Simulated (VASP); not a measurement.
# Lattice of KNi2S2, functional by functional, part 2 of 2

Aim: relax KNi2S2 at several levels of theory and compare the cells. The starting structure is a measured crystal structure from the Crystallography Open Database. The first relaxation on each setting starts from this cell expanded by 3 % in volume.

VASP 6.6.1.

Results so far: PBEsol 17.19 Å³ an atom; LDA 16.39 Å³ an atom.

## Step 4: Relaxation with PBE

Level of this step: PBE, spin-polarised from an antiferromagnetic start; plane waves and PAW (Ni, K_sv, S) (VASP).

PBE, the usual starting point, adds the gradient of the density. This run starts from the cell of an earlier relaxation, which isn't shown; the restart sets up the plane waves anew.

File INCAR:

```
SYSTEM = KNi2S2
PREC = Accurate
ENCUT = 450
EDIFF = 1E-06
NELM = 100
ISMEAR = 1
SIGMA = 0.15
LREAL = .FALSE.
ALGO = Normal
GGA = PE
NBANDS = 29
ISPIN = 2
MAGMOM = 1 -1 0 0 0
LASPH = .TRUE.
LMAXMIX = 4
LORBIT = 11
LWAVE = .FALSE.
LCHARG = .FALSE.
KPAR = 8
IBRION = 2
NSW = 50
ISIF = 3
EDIFFG = -0.006
```

File POSCAR:

```
KNi2S2
1.0
   -3.8242765833      0.0000000000      0.0000000000
    0.0000000000      3.8242765833      0.0000000000
    1.9121382916     -1.9121382916     -6.2696519624
Ni K S
2 1 2
Direct
    0.2500000000      0.7500000000      0.5000000000
    0.7500000000      0.2500000000      0.5000000000
    0.0000000000      0.0000000000      0.0000000000
    0.3457951551      0.3457951551      0.6915903103
    0.6542048449      0.6542048449      0.3084096897
```

File KPOINTS:

```
Automatic mesh
0
Gamma
8 8 8
0 0 0
```

PAW data sets: Ni, K_sv and S (PBE family, release 64).

Run with:

```sh
$ mpirun -np 8 vasp_std
```

What it wrote:

```text
[banner, memory and clock lines left out]
running    8 mpi-ranks, on    1 nodes
[...]
[... a notice as in an earlier step ...]

 LDA part: xc-table for (Slater+PW92), standard interpolation
 POSCAR, INCAR and KPOINTS ok, starting setup
[...]
entering main loop
       N       E                     dE             d eps       ncg     rms          rms(c)
DAV:   1     0.306406789285E+03    0.30641E+03   -0.16831E+04  6844   0.134E+03
DAV:   2     0.418921590631E+01   -0.30222E+03   -0.28983E+03  6969   0.332E+02
DAV:   3    -0.243071761061E+02   -0.28496E+02   -0.27985E+02  8397   0.113E+02
DAV:   4    -0.254804677327E+02   -0.11733E+01   -0.11656E+01 10985   0.218E+01
[...]
DAV:  14    -0.232841935326E+02   -0.12914E-04   -0.29375E-05  8840   0.481E-02    0.221E-02
DAV:  15    -0.232841959616E+02   -0.24290E-05   -0.91498E-06  9012   0.292E-02    0.101E-02
DAV:  16    -0.232841962980E+02   -0.33640E-06   -0.89337E-07  6110   0.800E-03
   1 F= -.23284196E+02 E0= -.23283249E+02  d E =-.232842E+02  mag=    -0.0000
[...]
N       E                     dE             d eps       ncg     rms          rms(c)
DAV:   1    -0.232842619519E+02   -0.65990E-04   -0.99479E-04  7912   0.343E-01    0.661E-02
DAV:   2    -0.232842845949E+02   -0.22643E-04   -0.77890E-04  8726   0.422E-01    0.740E-02
DAV:   3    -0.232842037938E+02    0.80801E-04   -0.27666E-04  8887   0.269E-01    0.156E-02
DAV:   4    -0.232842024640E+02    0.13298E-05   -0.25201E-05  8474   0.272E-02    0.948E-03
DAV:   5    -0.232842025935E+02   -0.12957E-06   -0.21808E-06  7089   0.208E-02
   2 F= -.23284203E+02 E0= -.23283250E+02  d E =-.629558E-05  mag=    -0.0000
 trial-energy change:   -0.000006  1 .order   -0.000002   -0.000009    0.000005
 step:   0.8704(harm=  0.6528)  dis= 0.00026  next Energy=   -23.284203 (dE=-0.658E-05)
 reached required accuracy - stopping structural energy minimisation
```

The job ended after 89 s (8 MPI ranks of AMD EPYC 7R43, shared host; peak memory 2.8 GiB; 12 min of CPU time).

Parts of OUTCAR (step 4):

```text
  Total        0.0259797      0.0259797      0.0073055      0.0000000     -0.0000000      0.0000000
  in kB        0.4540934      0.4540934      0.1276909      0.0000000     -0.0000000      0.0000000
  external PRESSURE =       0.3452926 kB  Pullay stress =       0.0000000 kB

 POSITION                                       TOTAL-FORCE (eV/Angst)
 -----------------------------------------------------------------------------------
     -0.00000      1.91202     -3.13421        -0.000000     -0.000000      0.000000
     -1.91202      0.00000     -3.13421        -0.000000      0.000000     -0.000000
     -3.82403      3.82403      0.00000         0.000000     -0.000000      0.000000
      0.00000     -0.00000     -4.33487         0.000000     -0.000000      0.000286
     -1.91202      1.91202     -1.93354        -0.000000      0.000000     -0.000286
 -----------------------------------------------------------------------------------
    total drift:                               -0.000000      0.000000     -0.000000

  FREE ENERGIE OF THE ION-ELECTRON SYSTEM (eV)
  ---------------------------------------------------
  free  energy   TOTEN  =       -23.2842025935 eV

  energy  without entropy=      -23.2813461468  energy(sigma->0) =      -23.28325044

 magnetization (x)
# of ion       s       p       d       tot
------------------------------------------
    1       -0.000   0.000   0.000   0.000
    2        0.000  -0.000  -0.000  -0.000
    3        0.000   0.000   0.000   0.000
    4        0.000   0.000   0.000   0.000
    5        0.000   0.000   0.000   0.000
--------------------------------------------------
tot          0.000   0.000   0.000   0.000

[... 2 parts as in an earlier step ...]

[... 2 further parts left out ...]
[key lines of the parts left out:]
E-fermi :   5.2116
```

With PBE the relaxed cell holds 18.333 Å³ an atom, -0.57 % against the measured cell, with a = 3.824 Å and c = 12.537 Å. That is +6.64 % from PBEsol.

## Step 5: Relaxation with PBEsol + D3(BJ)

D3 with Becke-Johnson damping keeps a finite attraction at short range. This run starts from the cell of an earlier relaxation, which isn't shown; the restart sets up the plane waves anew.

INCAR: that of step 4 with these lines changed.

```diff
@@ -9,3 +9,4 @@
 ALGO = Normal
-GGA = PE
+GGA = PS
+IVDW = 12
 NBANDS = 29
```

File POSCAR:

```
KNi2S2
1.0
   -3.6929480691      0.0000000000      0.0000000000
    0.0000000000      3.6929480691      0.0000000000
    1.8464740345     -1.8464740345     -5.9535895931
Ni K S
2 1 2
Direct
    0.2500000000      0.7500000000      0.5000000000
    0.7500000000      0.2500000000      0.5000000000
    0.0000000000      0.0000000000      0.0000000000
    0.3521804348      0.3521804348      0.7043608697
    0.6478195652      0.6478195652      0.2956391303
```

KPOINTS is that of step 4.

Run with:

```sh
$ mpirun -np 8 vasp_std
```

What it wrote:

```text
[banner, memory and clock lines left out]
running    8 mpi-ranks, on    1 nodes
[...]
[... a notice as in an earlier step ...]

 [... a notice as in an earlier step ...]

 LDA part: xc-table for (Slater+PW92), standard interpolation
 POSCAR, INCAR and KPOINTS ok, starting setup
[...]
entering main loop
       N       E                     dE             d eps       ncg     rms          rms(c)
DAV:   1     0.308031780833E+03    0.30803E+03   -0.16981E+04  6844   0.139E+03
DAV:   2     0.156930813042E+01   -0.30646E+03   -0.29388E+03  6964   0.340E+02
DAV:   3    -0.268712785784E+02   -0.28441E+02   -0.27891E+02  8233   0.114E+02
DAV:   4    -0.280588549984E+02   -0.11876E+01   -0.11778E+01 10978   0.221E+01
[...]
DAV:  14    -0.254368585448E+02   -0.71598E-05   -0.31821E-05  9036   0.653E-02    0.138E-02
DAV:  15    -0.254368599441E+02   -0.13993E-05   -0.85189E-06  8882   0.336E-02    0.617E-03
DAV:  16    -0.254368600316E+02   -0.87457E-07   -0.95809E-07  4753   0.118E-02
   1 F= -.27097604E+02 E0= -.27098146E+02  d E =-.270976E+02  mag=    -0.0000
[...]
reached required accuracy - stopping structural energy minimisation
```

Wall time 61 s (8 MPI ranks); peak memory 2.7 GiB; 8 min of CPU time.

Parts of OUTCAR (step 5):

```text
 Edisp (eV)   -1.66074

  Total      -0.00823    -0.00823    -0.02453     0.00000     0.00000    -0.00000
  in kB      -0.16243    -0.16243    -0.48401     0.00000     0.00000    -0.00000
  external pressure =       -0.27 kB  Pullay stress =        0.00 kB

 POSITION                                       TOTAL-FORCE (eV/Angst)
 -----------------------------------------------------------------------------------
     -0.00000      1.84647     -2.97679         0.000000     -0.000000      0.000000
     -1.84647      0.00000     -2.97679        -0.000000      0.000000      0.000000
      0.00000      0.00000      0.00000        -0.000000     -0.000000      0.000000
      0.00000     -0.00000     -4.19348        -0.000000      0.000000     -0.004234
     -1.84647      1.84647     -1.76011         0.000000     -0.000000      0.004234
 -----------------------------------------------------------------------------------
    total drift:                               -0.000000      0.000000     -0.000000

  FREE ENERGIE OF THE ION-ELECTRON SYSTEM (eV)
  ---------------------------------------------------
  free  energy   TOTEN  =       -27.0976038508 eV

  energy  without entropy=      -27.0992311880  energy(sigma->0) =      -27.09814630

[... 3 parts as in an earlier step ...]

[... 2 further parts left out ...]
[key lines of the parts left out:]
E-fermi :   6.1264
```

With PBEsol + D3(BJ) the relaxed cell holds 16.239 Å³ an atom, -11.92 % against the measured cell, with a = 3.693 Å and c = 11.907 Å. That is -5.54 % from PBEsol.

## Step 6: Relaxation with r2SCAN

r2SCAN adds the kinetic-energy density, costs more than a GGA and is run with LASPH. This run starts from the cell of an earlier relaxation, which isn't shown and was stopped at its time limit.

INCAR: that of step 5 with these lines changed.

```diff
@@ -9,4 +9,4 @@
 ALGO = Normal
-GGA = PS
-IVDW = 12
+METAGGA = R2SCAN
+LASPH = .TRUE.
 NBANDS = 29
@@ -14,3 +14,2 @@
 MAGMOM = 1 -1 0 0 0
-LASPH = .TRUE.
 LMAXMIX = 4
```

File POSCAR:

```
KNi2S2
1.0
   -3.8257033841      0.0000000000      0.0000000000
    0.0000000000      3.8257033841      0.0000000000
    1.9128516920     -1.9128516920     -6.2360071195
Ni K S
2 1 2
Direct
    0.2500000000      0.7500000000      0.5000000000
    0.7500000000      0.2500000000      0.5000000000
    0.0000000000      0.0000000000      0.0000000000
    0.3454210947      0.3454210947      0.6908421893
    0.6545789053      0.6545789053      0.3091578107
```

KPOINTS is that of step 5.

Run with:

```sh
$ mpirun -np 8 vasp_std
```

What it wrote:

```text
[banner, memory and clock lines left out]
running    8 mpi-ranks, on    1 nodes
[...]
[... a notice as in an earlier step ...]

 [... a notice as in an earlier step ...]

 LDA part: xc-table for (None), standard interpolation
 POSCAR, INCAR and KPOINTS ok, starting setup
[...]
entering main loop
       N       E                     dE             d eps       ncg     rms          rms(c)
DAV:   1     0.278712425068E+03    0.27871E+03   -0.17191E+04  6844   0.138E+03
DAV:   2    -0.290609985471E+02   -0.30777E+03   -0.29487E+03  6974   0.341E+02
DAV:   3    -0.582091661699E+02   -0.29148E+02   -0.28618E+02  8364   0.117E+02
DAV:   4    -0.594086131675E+02   -0.11994E+01   -0.11902E+01 11346   0.222E+01
[...]
DAV:  28    -0.494931603604E+02   -0.28007E-04   -0.10651E-04  9805   0.685E-02    0.125E-02
DAV:  29    -0.494931628928E+02   -0.25324E-05   -0.54627E-06  5226   0.245E-02    0.120E-02
DAV:  30    -0.494931628131E+02    0.79655E-07   -0.81461E-06  5033   0.332E-02
   1 F= -.49493163E+02 E0= -.49492116E+02  d E =-.494932E+02  mag=    -0.0000
[... from here on, the cycles between the ionic steps are left out ...]
   2 F= -.49501646E+02 E0= -.49500541E+02  d E =-.848272E-02  mag=    -0.0000
   3 F= -.49505950E+02 E0= -.49504856E+02  d E =-.127873E-01  mag=     0.0000
   4 F= -.49505942E+02 E0= -.49504849E+02  d E =-.127795E-01  mag=     0.0000
   5 F= -.49506180E+02 E0= -.49505103E+02  d E =-.238216E-03  mag=     0.0000
   6 F= -.49506553E+02 E0= -.49505516E+02  d E =-.610718E-03  mag=    -0.0000
[...]
hard stop encountered!  aborting job ...
[...]
|     The electronic self-consistency was not achieved in the given           |
[...]
soft stop encountered!  aborting job ...
   7 F= -.49532359E+02 E0= -.49531372E+02  d E =-.295880E-02  mag=    -0.0000
 deleting file STOPCAR
```

It took 26 min on 8 MPI ranks; peak memory 3 GiB.

The run was stopped at its time limit, after 7 ionic steps.

## Step 7: All runs side by side

| level | ended | volume (Å³/atom) | against the measured cell (%) | a (Å) | c (Å) | pressure left (GPa) | core minutes |
| --- | --- | --- | --- | --- | --- | --- | --- |
| PBEsol | converged | 17.191 | -6.76 | 3.7426 | 12.2734 | 0.02 | 117.0 |
| LDA | converged | 16.393 | -11.09 | 3.6924 | 12.0239 | -0.01 | 109.0 |
| PBE | converged | 18.333 | -0.57 | 3.824 | 12.5368 | 0.03 | 91.2 |
| PBEsol + D3(BJ) | converged | 16.239 | -11.92 | 3.6929 | 11.9072 | -0.03 | 98.8 |
| r2SCAN | cut off by time | - | - | - | - | - | 411.0 |

Core minutes are wall time times ranks, summed over the relaxations behind a row (those for a bulk modulus apart), on shared hosts.

## Step 8: Outcome

```json
{
  "volume, PBEsol": "17.19 Å³/atom",
  "volume, LDA": "16.39 Å³/atom",
  "volume, PBE": "18.33 Å³/atom",
  "volume, PBEsol + D3(BJ)": "16.24 Å³/atom"
}
```

**Reading.** Across 4 levels the volume of KNi2S2 spans 12.9 %, from 16.24 Å³ an atom (PBEsol + D3(BJ)) to 18.33 Å³ (PBE). Against the measured volume of the starting structure, PBE comes nearest (-0.6 %) and PBEsol + D3(BJ) lies farthest (-11.9 %). The measured cell holds zero-point expansion and, unless it was taken cold, thermal expansion, which the runs lack, so small differences decide nothing. Adding D3(BJ) to PBEsol changes the volume by -5.5 %. All runs keep the symmetry of the start, so they can't find a distortion of lower symmetry. No result to use came from r2SCAN. Further runs on this material are not shown.

[Lines on the potential files, build, host, timing and source positions are cut from VASP's logs without a mark.]

[Logs are printed without paths, hosts, clocks, repeated set-up lines and the standing remarks that a program may print on its own settings, such as how far it seeks lower states.]

[Hosts, paths, dates, database ids (printed as entryN), source tags and the programs' standing remarks are cut or masked in the printed files.]
